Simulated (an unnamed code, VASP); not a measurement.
# Cross-check of MgCdS2 between VASP and the unnamed code

One calculation is typed for both programs; each brings its own data sets. How far apart do they land? The cell is taken from a series of runs on this material, whose earlier steps may have relaxed, scaled, displaced or heated it; both programs get it as it stands.

Program: the unnamed code. Level of theory: plane waves, with VASP 6.6.1 beside it; PBEsol. Results are calculated unless marked as measured.

### 1. The structure

It takes space group P4/mmm (No. 123, tetragonal). The conventional cell has a = 3.753 Å, b = 3.753 Å, c = 5.312 Å, α = 90.00°, β = 90.00°, γ = 90.00°. Mg has 6 S at 2.65 to 2.66 Å nearest. Cd has 6 S at 2.65 to 2.66 Å nearest. Nearest to S lie 4 Mg at 2.65 Å and 2 Cd at 2.66 Å. Nearest to S lie 4 Cd at 2.65 Å and 2 Mg at 2.66 Å. Farther neighbours and most contacts between anions are not listed.

### 2. The unnamed code: relaxation of cell and atoms, PBEsol

The unnamed code runs on its default PAW (the set named soft_2) files.

The relaxed volume is the usual yardstick between codes: in a stiff, nearly cubic crystal its relative difference is about their pressure difference at one cell divided by the bulk modulus.

File input.yaml:

```yaml
crystal:
  lattice:
    - [3.7534540737, 0.0, 0.0]
    - [0.0, 3.7534540737, 0.0]
    - [0.0, 0.0, 5.3122039908]
  atoms:
    - { symbol: Mg, position: [0.5, 0.5, 0.5] }
    - { symbol: Cd, position: [0.0, 0.0, 0.0] }
    - { symbol: S, position: [0.0, 0.0, 0.5] }
    - { symbol: S, position: [0.5, 0.5, 0.0] }
kpoints:
  mp_grid: { grid: [10, 10, 8] }
hamiltonian:
  xc: pbesol
scf:
  occupations: { method: gaussian, width: 0.01 }
output:
  forces: true
  stress: true
  eigenvalues: true
relax:
  adjacent_minimum: "off"
  f_tol: 0.001
  max_steps: 60
  cell: { stress_tol: 0.01 }
```

Launch:

```bash
dft run input.yaml --threads 2 --pin off --max-ram 5120MiB --backend cpu --events-out ev --progress --plain --runs-dir out
```

Numbers of over 12 decimals in the logs are rounded to 6 here.

Log:

```text
Engine: dft, aarch64-unknown-linux-gnu
Pseudopotentials: kind: paw
Pseudopotential: Mg, paw, valence charge 10, recommended cutoff 420 eV (normal), Mg.paw
Pseudopotential: Cd, paw, valence charge 20, recommended cutoff 420 eV (normal), Cd.paw
Pseudopotential: S, paw, valence charge 6, recommended cutoff 420 eV (normal), S.paw
Functional definition: PBEsol
  exchange = pbesol_x
  correlation = pbesol_c
Crystal: 4 atoms, lattice volume = 74.841 Å³
Basis set: ecut = 420 eV, 1465 PW (Γ), exchange–correlation on 54×54×72 points (8 copies of the dense FFT grid, shifted against one another)
Bands: 26, of which v1, the nominal top of the filled ones, is band 21 counted from 1 (20 counted from 0)
Symmetry: 16 space group operations
Space group: P4/mmm (ITA 123), of the structure as read, at distance tolerance 4.2e-5 Å
k-points: 105 of 800
Non-local potential: Mg, projectors of the file, l = 0: 3, l = 1: 2, l = 2: 1
Non-local potential: Cd, projectors of the file, l = 0: 3, l = 1: 2, l = 2: 2, l = 3: 1
Non-local potential: S, projectors of the file, l = 0: 2, l = 1: 2, l = 2: 2
PAW form: soft (Blöchl's): semilocal exchange-correlation on the pseudo side does not see the compensation charge
PAW frozen core: Mg, regenerated for the run's functional, and the local potential with it (the file was generated under x = pbe(κ = 0.804, μ = 0.219515), c = pbe(β = 0.066725))
PAW frozen core: Cd, regenerated for the run's functional, and the local potential with it (the file was generated under x = pbe(κ = 0.804, μ = 0.219515), c = pbe(β = 0.066725))
PAW frozen core: S, regenerated for the run's functional, and the local potential with it (the file was generated under x = pbe(κ = 0.804, μ = 0.219515), c = pbe(β = 0.066725))
PAW one-centre angular grid: Mg, 110 points (default); XC on 64 Gauss nodes
PAW one-centre angular grid: Cd, 590 points (default); XC on 64 Gauss nodes
PAW one-centre angular grid: S, 110 points (default); XC on 64 Gauss nodes
Initial density: superposition of atomic densities (neutral atoms: chi_scale 0, normalization atom), corrected by the library's trained network
Initial wavefunctions: pseudopotential atomic-orbital guess
Functional: x = pbesol(κ = 0.804, μ = 0.123457), c = pbesol(β = 0.046)
SCF iter   1: F=—  HF=-11869.895760 eV  |F-HF|=—  |Δ(HF+E_count)|=         —  Δρ=5.07e-3  dr2=2.42e-2  ethr=1.77e-3  ⟨swp⟩=6.2  Hψ=11927  notcnv=0
preconditioner: auto → Resta (q_TF=auto, 2.478 Å⁻¹)  ε∞=4.8  [insulator: Δε(μ)=0.038 eV  Ē_g=11.215 eV  σ=0.010 eV  W_gap=0.99  n_scr=20 (ndim 8)  ℏωp=21.9 eV  f_vac=0.000  D(μ)=0.01/eV (n_scr^D=0)  ε∞_Penn≈4.8]
SCF iter   2: F=—  HF=-11869.890052 eV  |F-HF|=—  |Δ(HF+E_count)|=   5.71e-3  Δρ=2.04e-3  dr2=4.67e-3  ethr=5.76e-5  ⟨swp⟩=2.7  Hψ=5167  notcnv=0  defer=104
SCF iter   3: F=—  HF=-11869.888905 eV  |F-HF|=—  |Δ(HF+E_count)|=   1.15e-3  Δρ=5.22e-4  dr2=2.56e-4  ethr=1.11e-5  ⟨swp⟩=2.1  Hψ=4332  notcnv=0  defer=104
SCF iter   4: F=—  HF=-11869.888892 eV  |F-HF|=—  |Δ(HF+E_count)|=   1.32e-5  Δρ=1.91e-4  dr2=3.00e-5  ethr=6.10e-7  ⟨swp⟩=2.4  Hψ=3668  notcnv=0  defer=104
SCF iter   5: F=—  HF=-11869.889017 eV  |F-HF|=—  |Δ(HF+E_count)|=   1.26e-4  Δρ=3.13e-5  dr2=6.21e-7  ethr=7.13e-8  ⟨swp⟩=2.3  Hψ=4014  notcnv=0  defer=104
SCF iter   6: F=-11869.889017 eV  HF=-11869.889018 eV  |F-HF|=7.77e-9  |Δ(HF+E_count)|=   3.41e-7  Δρ=5.74e-6  dr2=3.38e-8  ethr=2.38e-10  ⟨swp⟩=8.6  Hψ=11997  notcnv=0
SCF 1 converged in 6 iterations: F = -11869.889017 eV  dr2 = 3.38e-8
  greatest PAW one-centre occupation: 1.000 electrons in one spin orbital (limit 2), on the Cd atom at site 1 (counted from 0), in its partial waves of l = 0
relax step   1: F+E_penalty+E_count = -11869.88901750 eV  Δ(F+E_penalty+E_count) = +0.000e0 eV  max|allowed force component| = 3.136e-29 eV/Å  Δτ_max = 0.0000 Å  P = +0.001 GPa  Ω = 74.841 Å³  (6 SCF iters, dr2 threshold 1.00e-7 eV, accepted)
[...]
relax step   2: F+E_penalty+E_count = -11869.88901812 eV  Δ(F+E_penalty+E_count) = -6.245e-7 eV  max|allowed force component| = 3.436e-29 eV/Å  Δτ_max = 0.0000 Å  P = -0.000 GPa  Ω = 74.841 Å³  energy of the carried Pulay correction = -1.087e-7 eV  (4 SCF iters, dr2 threshold 7.63e-10 eV, accepted)
[...]
relax step   3: F+E_penalty+E_count = -11869.88901804 eV  Δ(F+E_penalty+E_count) = +8.258e-8 eV  max|allowed force component| = 4.113e-29 eV/Å  Δτ_max = 0.0000 Å  P = -0.000 GPa  Ω = 74.841 Å³  stress off target by 8.59e-3 GPa  SCF on the basis re-selected at this cell (its energy is not comparable with the rows above)  (6 SCF iters)
basis re-selected at this cell: Δ(F+E_penalty+E_count) = +8.258e-8 eV, ΔP = +0.000 GPa vs the last step (what re-selecting the basis moved, of the pressure what is left beyond the Pulay correction that the steps carried, after the strain that the cell walked since its last selection, with what the two solves' SCF thresholds leave and, on support functions, any second-order correction that the steps lacked; it is no m [...]
SCF converged after 6 iterations
Free energy (F): -11869.889018 eV
Harris-Foulkes:  -11869.889018 eV  (|F-HF|=3.64e-12)
Internal energy: -11869.889018 eV  (E = F + TS)
E sigma→0 (E₀):  -11869.889018 eV
Fermi energy:    8.816482 eV
--- Per-component energies (eV) ---
  E_band       = -772.840780
  E_kinetic    = 796.688709
  E_local      = -5383.392655  (includes V_loc(G=0)·N_el)
  E_nonlocal   = 190.634604
  E_hartree    = 2318.453442
  E_xc         = -397.912140
  E_vxc        = -435.047297  (∫ρ·V_xc dr)
  E_paw        = -5464.806364  (= ΣΔE_a)
  E_vpaw       = -578.631039  (= ΣTr[D̂ρ^β])
  E_aug_tail   = 0.000012  (compensation charges beyond the density's cutoff)
  E_ewald      = -3930.079347
  E_core_change = 0.524721  (= ΣΔE_core)
  E_smearing   = -0.000000  (= −TS)
  E_closure    = 0.000000  (closes the sum)
  Σ components = -11869.889018   (vs F -11869.889018, Δ=0.00e0)
--- Forces (eV/Å), atoms counted from 1 ---
  atom   1  Mg     0.00000000    -0.00000000     0.00000000
  atom   2  Cd     0.00000000    -0.00000000     0.00000000
  atom   3  S      0.00000000    -0.00000000     0.00000000
  atom   4  S      0.00000000     0.00000000     0.00000000
  max |Σ_I F_I| component: 6.27e-29 eV/Å
--- Stress (GPa, compression-positive) ---
       -0.004408       0.000000       0.000000
        0.000000      -0.004408       0.000000
        0.000000       0.000000       0.008591
  P = ⅓ Tr σ = -0.0001 GPa (-0.001 kbar)
--- Band table (eV; the first three rows and the last of 105) ---
  k-point 0: bands = [... 17 lower, 6.3362, 7.9269, 7.9287, 7.9287, 9.3452, 11.0112, 13.2293, 16.7939, ... 1 higher]
  k-point 1: bands = [... 17 lower, 6.3902, 7.5885, 7.8676, 7.8676, 9.6469, 11.3516, 13.2737, 16.8097, ... 1 higher]
  k-point 2: bands = [... 17 lower, 6.5423, 6.9658, 7.6984, 7.6984, 10.3225, 12.1484, 13.3958, 16.2027, ... 1 higher]
  k-point 104: bands = [... 17 lower, 5.2914, 5.2914, 5.5338, 5.7918, 12.4345, 13.0164, 15.5176, 15.5779, ... 1 higher]
--- Relaxed structure (2 steps of the walk, 2 accepted, 1 SCFs on fresh bases) ---
  F+E_penalty+E_count = -11869.88901804 eV   max|allowed force component| = 4.113e-29 eV/Å   (the final SCF, on the basis selected at the relaxed cell)
  cell:  # Å, volume = 74.8415 Å³
    - [3.753317, 0.0, 0.0]
    - [0.0, 3.753317, 0.0]
    - [0.0, 0.0, 5.312658]
  atoms:
    - { symbol: Mg, position: [0.5, 0.5, 0.5] }
    - { symbol: Cd, position: [0, 0, 0.0] }
    - { symbol: S, position: [0, 0, 0.5] }
    - { symbol: S, position: [0.5, 0.5, 0.0] }
```

Run time: 13 s. Hardware: 2 threads of Arm Neoverse V2, shared host.

### 3. VASP: relaxation of cell and atoms, PBEsol

The same cell, functional, mesh and smearing now go to VASP, with its own data sets.

Lines of VASP's logs that name or quote its potential files are left out.

File INCAR:

```
SYSTEM = MgCdS2
ALGO = Normal ; EDIFF = 1E-7
EDIFFG = -0.001 ; ENCUT = 600
GGA = PS ; IBRION = 2
ISIF = 3 ; ISMEAR = 0
LASPH = .TRUE. ; LCHARG = .FALSE.
LREAL = .FALSE. ; LWAVE = .FALSE.
NELM = 60 ; NSW = 80
PREC = Accurate ; SIGMA = 0.01
```

File POSCAR:

```
MgCdS2
1.0
    3.7534540737      0.0000000000      0.0000000000
    0.0000000000      3.7534540737      0.0000000000
    0.0000000000      0.0000000000      5.3122039908
Mg Cd S
1 1 2
Direct
    0.5000000000      0.5000000000      0.5000000000
    0.0000000000      0.0000000000      0.0000000000
    0.0000000000      0.0000000000      0.5000000000
    0.5000000000      0.5000000000      0.0000000000
```

File KPOINTS:

```
k-points
0
G
  10 10 8
  0 0 0
```

Potentials, in the order of the species: Mg, Cd and S (PBE family, release 64).

Launch:

```bash
mpirun -np 1 vasp_std > vasp.out
```

Log:

```text
[banner, memory and clock lines left out]
POSCAR found type information on POSCAR MgCdS
 POSCAR found :  3 types and       4 ions
|                                                                             |
|                                                                             |
|     You enforced a specific xc type in the INCAR file but a different       |
|     [... a line on the potential file left out ...]
|     I HOPE YOU KNOW WHAT YOU ARE DOING!                                     |
|                                                                             |

 LDA part: xc-table for (Slater+PW92), standard interpolation
 POSCAR, INCAR and KPOINTS ok, starting setup
 FFT: planning ... GRIDC
 FFT: planning ... GRID_SOFT
 FFT: planning ... GRID
 WAVECAR not read
 entering main loop
N       E                     dE             d eps       ncg     rms          rms(c)
DAV:   1     0.167650962895E+03    0.16765E+03   -0.13643E+04  3578   0.155E+03
DAV:   2    -0.626230898752E+01   -0.17391E+03   -0.16973E+03  4137   0.315E+02
DAV:   3    -0.164842746331E+02   -0.10222E+02   -0.10105E+02  4366   0.759E+01
DAV:   4    -0.165869068384E+02   -0.10263E+00   -0.10260E+00  4541   0.765E+00
DAV:   5    -0.165879118084E+02   -0.10050E-02   -0.10049E-02  4720   0.761E-01    0.959E+00
DAV:   6    -0.156932837310E+02    0.89463E+00   -0.22815E+00  5050   0.183E+01    0.792E+00
DAV:   7    -0.156331925815E+02    0.60091E-01   -0.65981E-01  4218   0.561E+00    0.385E+00
DAV:   8    -0.156284868921E+02    0.47057E-02   -0.78384E-02  4109   0.364E+00    0.507E-01
DAV:   9    -0.156270492887E+02    0.14376E-02   -0.16215E-02  4436   0.187E+00    0.147E-01
DAV:  10    -0.156267553681E+02    0.29392E-03   -0.15212E-03  4207   0.507E-01    0.637E-02
DAV:  11    -0.156267606845E+02   -0.53164E-05   -0.19479E-04  4263   0.131E-01    0.545E-02
DAV:  12    -0.156267691364E+02   -0.84520E-05   -0.11283E-04  4216   0.928E-02    0.252E-02
DAV:  13    -0.156267609943E+02    0.81421E-05   -0.32830E-05  4240   0.526E-02    0.324E-03
DAV:  14    -0.156267611242E+02   -0.12993E-06   -0.14517E-06  4206   0.932E-03    0.315E-03
DAV:  15    -0.156267611220E+02    0.22244E-08   -0.14417E-08  2354   0.120E-03
   1 F= -.15626761E+02 E0= -.15626761E+02  d E =-.156268E+02
       N       E                     dE             d eps       ncg     rms          rms(c)
DAV:   1    -0.156295196486E+02   -0.27585E-02   -0.58217E-02  4315   0.284E+00    0.387E-01
DAV:   2    -0.156271780850E+02    0.23416E-02   -0.62003E-03  4156   0.111E+00    0.147E-01
DAV:   3    -0.156269136425E+02    0.26444E-03   -0.87724E-04  4502   0.300E-01    0.119E-01
DAV:   4    -0.156268818683E+02    0.31774E-04   -0.47326E-05  3773   0.701E-02    0.275E-02
DAV:   5    -0.156268735724E+02    0.82959E-05   -0.22512E-05  4721   0.642E-02    0.101E-02
DAV:   6    -0.156268731493E+02    0.42314E-06   -0.21248E-06  3796   0.157E-02    0.305E-03
DAV:   7    -0.156268731638E+02   -0.14576E-07   -0.43938E-08  2038   0.236E-03
   2 F= -.15626873E+02 E0= -.15626873E+02  d E =-.112042E-03
       N       E                     dE             d eps       ncg     rms          rms(c)
DAV:   1    -0.156271335110E+02   -0.26036E-03   -0.52156E-03  4311   0.846E-01    0.116E-01
DAV:   2    -0.156269198810E+02    0.21363E-03   -0.55957E-04  4162   0.336E-01    0.436E-02
DAV:   3    -0.156268969273E+02    0.22954E-04   -0.80193E-05  4517   0.902E-02    0.352E-02
DAV:   4    -0.156268966075E+02    0.31983E-06   -0.42717E-06  3750   0.217E-02    0.813E-03
DAV:   5    -0.156268968044E+02   -0.19692E-06   -0.20467E-06  4426   0.193E-02    0.320E-03
DAV:   6    -0.156268969740E+02   -0.16961E-06   -0.18622E-07  2190   0.481E-03    0.850E-04
DAV:   7    -0.156268969573E+02    0.16695E-07   -0.90368E-09  1916   0.832E-04
   3 F= -.15626897E+02 E0= -.15626897E+02  d E =-.135835E-03
[... lines that VASP prints between these steps are left out, but for these:]
 reached required accuracy - stopping structural energy minimisation
```

(Continued in part 2 of 2.)

[Lines on the potential files, build, host, timing and source positions are cut from VASP's logs without a mark.]

[Logs are printed without paths, hosts, clocks, repeated set-up lines and the standing remarks that a program may print on its own settings, such as how far it seeks lower states.]

[Hosts, paths, dates, database ids (printed as entryN), source tags and the programs' standing remarks are cut or masked in the printed files.]

[VASP runs that did not converge can be left out without a line of their own.]
